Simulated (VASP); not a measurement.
# Ta3Sb (Pm-3n) in VASP: further runs, part 2 of 2

VASP 6.6.1.

## (3) Relaxation of cell and atoms, PBEsol

This run uses another cell than the first one, of 18.02 Å³/atom, 0.988 times its volume.

Contents of INCAR:

```
PREC     = Accurate       # precision mode
ENCUT    = 520            # plane-wave cutoff, eV
EDIFF    = 1E-7           # SCF threshold, eV
ISMEAR   = 0              # smearing method
SIGMA    = 0.1            # smearing width, eV
LREAL    = False          # projectors in reciprocal space
LASPH    = True           # aspherical terms in the spheres
NELM     = 60             # most SCF steps
ALGO     = Fast           # electronic algorithm
ISIF     = 3              # what is computed and relaxed
LWAVE    = False          # write WAVECAR
LCHARG   = False          # write CHGCAR
GGA      = PS             # functional
IBRION   = 2              # ionic algorithm
NSW      = 80             # ionic steps
EDIFFG   = -0.002         # ionic threshold
AMIX     = 0.2          
KPAR     = 4
```

Contents of KPOINTS:

```
regular mesh
0
Gamma
  8 8 8
```

Contents of POSCAR:

```
Ta3Sb                                   
1.0
    5.2429845371      0.0000000000      0.0000000000
   -0.0000000000      5.2429845371      0.0000000000
   -0.0000000000      0.0000000000      5.2429845371
  Ta              Sb            
     6     2
Direct
     0.2500000000000000    0.0000000000000000    0.5000000000000000
     0.5000000000000000    0.7500000000000000    0.0000000000000000
     0.7500000000000000    0.0000000000000000    0.5000000000000000
     0.5000000000000000    0.2500000000000000    0.0000000000000000
     0.0000000000000000    0.5000000000000000    0.7500000000000000
     0.0000000000000000    0.5000000000000000    0.2500000000000000
     0.0000000000000000    0.0000000000000000    0.0000000000000000
     0.5000000000000000    0.5000000000000000    0.5000000000000000
```

Potentials or basis: VASP PAW PBE potentials, release 64 (Ta_pv, Sb).

Run with:

```
> cat potpaw_PBE.64/Ta_pv/POTCAR potpaw_PBE.64/Sb/POTCAR > POTCAR
> mpirun -np 4 vasp_std > vasp.out
```

OUTCAR:

```text
PREC = Accurate
   ENCUT = 520
   EDIFF = 1E-7
   ISMEAR = 0
   LREAL = False
   LASPH = True
   NELM = 60
   ISIF = 3
   GGA = PS
   IBRION = 2
   NSW = 80
   EDIFFG = -0.002
   AMIX = 0.2

 ion  position               nearest neighbor table
   1  0.250  0.000  0.500-   3 2.62   3 2.62   8 2.93   7 2.93   8 2.93   7 2.93   4 3.21   2 3.21
                             4 3.21   5 3.21   5 3.21   6 3.21   6 3.21   2 3.21
   2  0.500  0.750  0.000-   4 2.62   4 2.62   8 2.93   8 2.93   7 2.93   7 2.93   1 3.21   1 3.21
                             3 3.21   5 3.21   6 3.21   5 3.21   6 3.21   3 3.21
   3  0.750  0.000  0.500-   1 2.62   1 2.62   8 2.93   7 2.93   8 2.93   7 2.93   4 3.21   2 3.21
                             4 3.21   5 3.21   5 3.21   6 3.21   6 3.21   2 3.21
   4  0.500  0.250  0.000-   2 2.62   2 2.62   8 2.93   8 2.93   7 2.93   7 2.93   3 3.21   1 3.21
                             3 3.21   5 3.21   6 3.21   5 3.21   6 3.21   1 3.21
   5  0.000  0.500  0.750-   6 2.62   6 2.62   8 2.93   7 2.93   7 2.93   8 2.93   3 3.21   4 3.21
[... 306 lines left out ...]
 val. band max:        7.8144221351   @ k =   0.5000   0.5000   0.2500
 cond. band min:       7.8298569753   @ k =   0.5000   0.5000   0.3750
 fundamental gap:      0.0154348402
 Fermi energy:         7.8177804938

 k-point     1 :       0.0000    0.0000    0.0000
  band No.  band energies     occupation
      1     -27.0316      2.00000
      2     -27.0316      2.00000
      3     -26.9019      2.00000
      4     -26.4366      2.00000
      5     -26.4366      2.00000
      6     -26.4366      2.00000
[... 1141 lines left out ...]
     44       9.6132      0.00000
     45      10.3715      0.00000

 [... further k-points ...]

------------------------ aborting loop because EDIFF is reached ----------------------------------------

  FORCE on cell =-STRESS in cart. coord.  units (eV):
  Direction    XX          YY          ZZ          XY          YZ          ZX
  --------------------------------------------------------------------------------------
  -------------------------------------------------------------------------------------
  Total        0.0153793      0.0153793      0.0153793      0.0000000     -0.0000000      0.0000000
  in kB        0.1709899      0.1709899      0.1709899      0.0000000     -0.0000000      0.0000000
  external PRESSURE =       0.1709899 kB  Pullay stress =       0.0000000 kB
[... 23 lines left out ...]
  FREE ENERGIE OF THE ION-ELECTRON SYSTEM (eV)
  ---------------------------------------------------
  free  energy   TOTEN  =       -85.6041489531 eV

  energy  without entropy=      -85.5866859547  energy(sigma->0) =      -85.59541745

 reached required accuracy - stopping structural energy minimisation
```

CONTCAR:

```text
Ta3Sb
   1.00000000000000
     5.2427481682532866   -0.0000000000000000   -0.0000000000000000
    -0.0000000000000000    5.2427481682532866   -0.0000000000000000
     0.0000000000000000   -0.0000000000000000    5.2427481682532866
  Ta              Sb
     6     2
Direct
     0.2500000000000000    0.0000000000000000    0.5000000000000000
     0.5000000000000000    0.7500000000000000    0.0000000000000000
     0.7500000000000000    0.0000000000000000    0.5000000000000000
     0.5000000000000000    0.2500000000000000    0.0000000000000000
     0.0000000000000000    0.5000000000000000    0.7500000000000000
     0.0000000000000000    0.5000000000000000    0.2500000000000000
     0.0000000000000000    0.0000000000000000    0.0000000000000000
     0.5000000000000000    0.5000000000000000    0.5000000000000000

  0.00000000E+00  0.00000000E+00  0.00000000E+00
  0.00000000E+00  0.00000000E+00  0.00000000E+00
  0.00000000E+00  0.00000000E+00  0.00000000E+00
  0.00000000E+00  0.00000000E+00  0.00000000E+00
  0.00000000E+00  0.00000000E+00  0.00000000E+00
  0.00000000E+00  0.00000000E+00  0.00000000E+00
  0.00000000E+00  0.00000000E+00  0.00000000E+00
  0.00000000E+00  0.00000000E+00  0.00000000E+00
```

Run time: 6.2 min. Hardware: 4 MPI ranks of Intel Xeon Platinum 8175M at 2.50GHz (Skylake/Cascade Lake), shared host; peak memory 0.36 GiB.

Results:

```
Free energy                            : -85.6041 eV
Relaxed volume                         : 18.01 Å³/atom
Relaxed cell                           : a = 5.243 Å, b = 5.243 Å, c = 5.243 Å, α = 90.00°, β = 90.00°, γ = 90.00°
Space group after relaxing (to 0.05 Å) : Pm-3n (No. 223)
Energy gained by relaxing              : 0.0 meV/atom
Ionic steps                            : 3
Pressure after relaxing                : 0.0 GPa
Band gap on the k mesh                 : none (metal or under the smearing width)
```

Final structure:
```xyz
8
Lattice="5.2427 0.0000 0.0000 0.0000 5.2427 0.0000 0.0000 0.0000 5.2427" Properties=species:S:1:pos:R:3 pbc="T T T"
Ta    1.3107    0.0000    2.6214
Ta    2.6214    3.9321    0.0000
Ta    3.9321    0.0000    2.6214
Ta    2.6214    1.3107    0.0000
Ta    0.0000    2.6214    3.9321
Ta    0.0000    2.6214    1.3107
Sb    0.0000    0.0000    0.0000
Sb    2.6214    2.6214    2.6214
```

Levels at points of the mesh, in eV from the Fermi level:
```csv
k point,band 35,band 36,band 37,band 38,band 39,band 40,band 41,band 42
"(0.00, 0.00, 0.00)",-1.03,-1.03,-0.27,-0.27,0.23,2.76,2.76,2.76
"(0.50, 0.00, 0.00)",-1.27,-1.27,-1.04,-1.04,1.49,1.49,2.38,2.38
"(0.50, 0.50, 0.00)",-0.31,0.07,0.07,0.38,0.44,0.44,0.55,0.63
"(0.50, 0.50, 0.50)",-0.25,-0.25,-0.18,-0.18,-0.18,-0.18,-0.18,-0.18
```

Caveat: the PAW data sets were made with another functional, which shifts forces and pressure a little. Spin-orbit coupling is left out, which matters for the levels of Sb, Ta.
